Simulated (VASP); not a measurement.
Runs of VASP 6.6.1 on Rb2Pd. All rows change the cell; the cell of one of them follows. The structure is tetragonal, space group I4/mmm (No. 139). The conventional cell has a = 5.831 Å, b = 5.831 Å, c = 8.865 Å, α = 90.00°, β = 90.00°, γ = 90.00°. Around Rb (site symmetry -4m2) lie 4 Pd at 3.66 Å and 4 Rb at 4.12 Å. Around Pd (site symmetry 4/mmm) lie 8 Rb at 3.66 Å. The cell comes from a database or a generator and needn't be the stable form of this composition.

```tsv
cell	gap on the mesh (eV)	pressure (GPa)
strain +0.0750 x Voigt [0, 1, 0, 0, 0, 0], atoms carried along	0.67	(b)
strain -0.0750 x Voigt [0, 1, 0, 0, 0, 0], atoms carried along	0.78	0.8
strain -0.1000 x Voigt [0, 1, 0, 0, 0, 0], atoms carried along	0.76	(c)
strain +0.0875 x Voigt [0, 1, 0, 0, 0, 0], atoms carried along	0.63	(a)
```

Alike in all rows: task single point; level PBE; potentials or basis VASP PAW PBE potentials, release 64 (Rb_sv, Pd); no spin polarisation; k mesh 6 × 6 × 6; cutoff (eV) 520; smearing gaussian 0.05 eV.

Fill in the values left out.

(a) -0.7; (b) -0.6; (c) 1.1.

A k mesh can miss the band edges, and the runs leave out spin-orbit coupling on Pd, Rb.

Timing: 4 timed runs behind this (PBE single point; inputs of 3 atoms) took 85 s to 3 min of wall time each, on one MPI rank of Intel Xeon Platinum 8488C (Sapphire Rapids). Launch command: `mpirun -np 1 vasp_std > vasp.out`. The hosts were shared, so the times are rough.
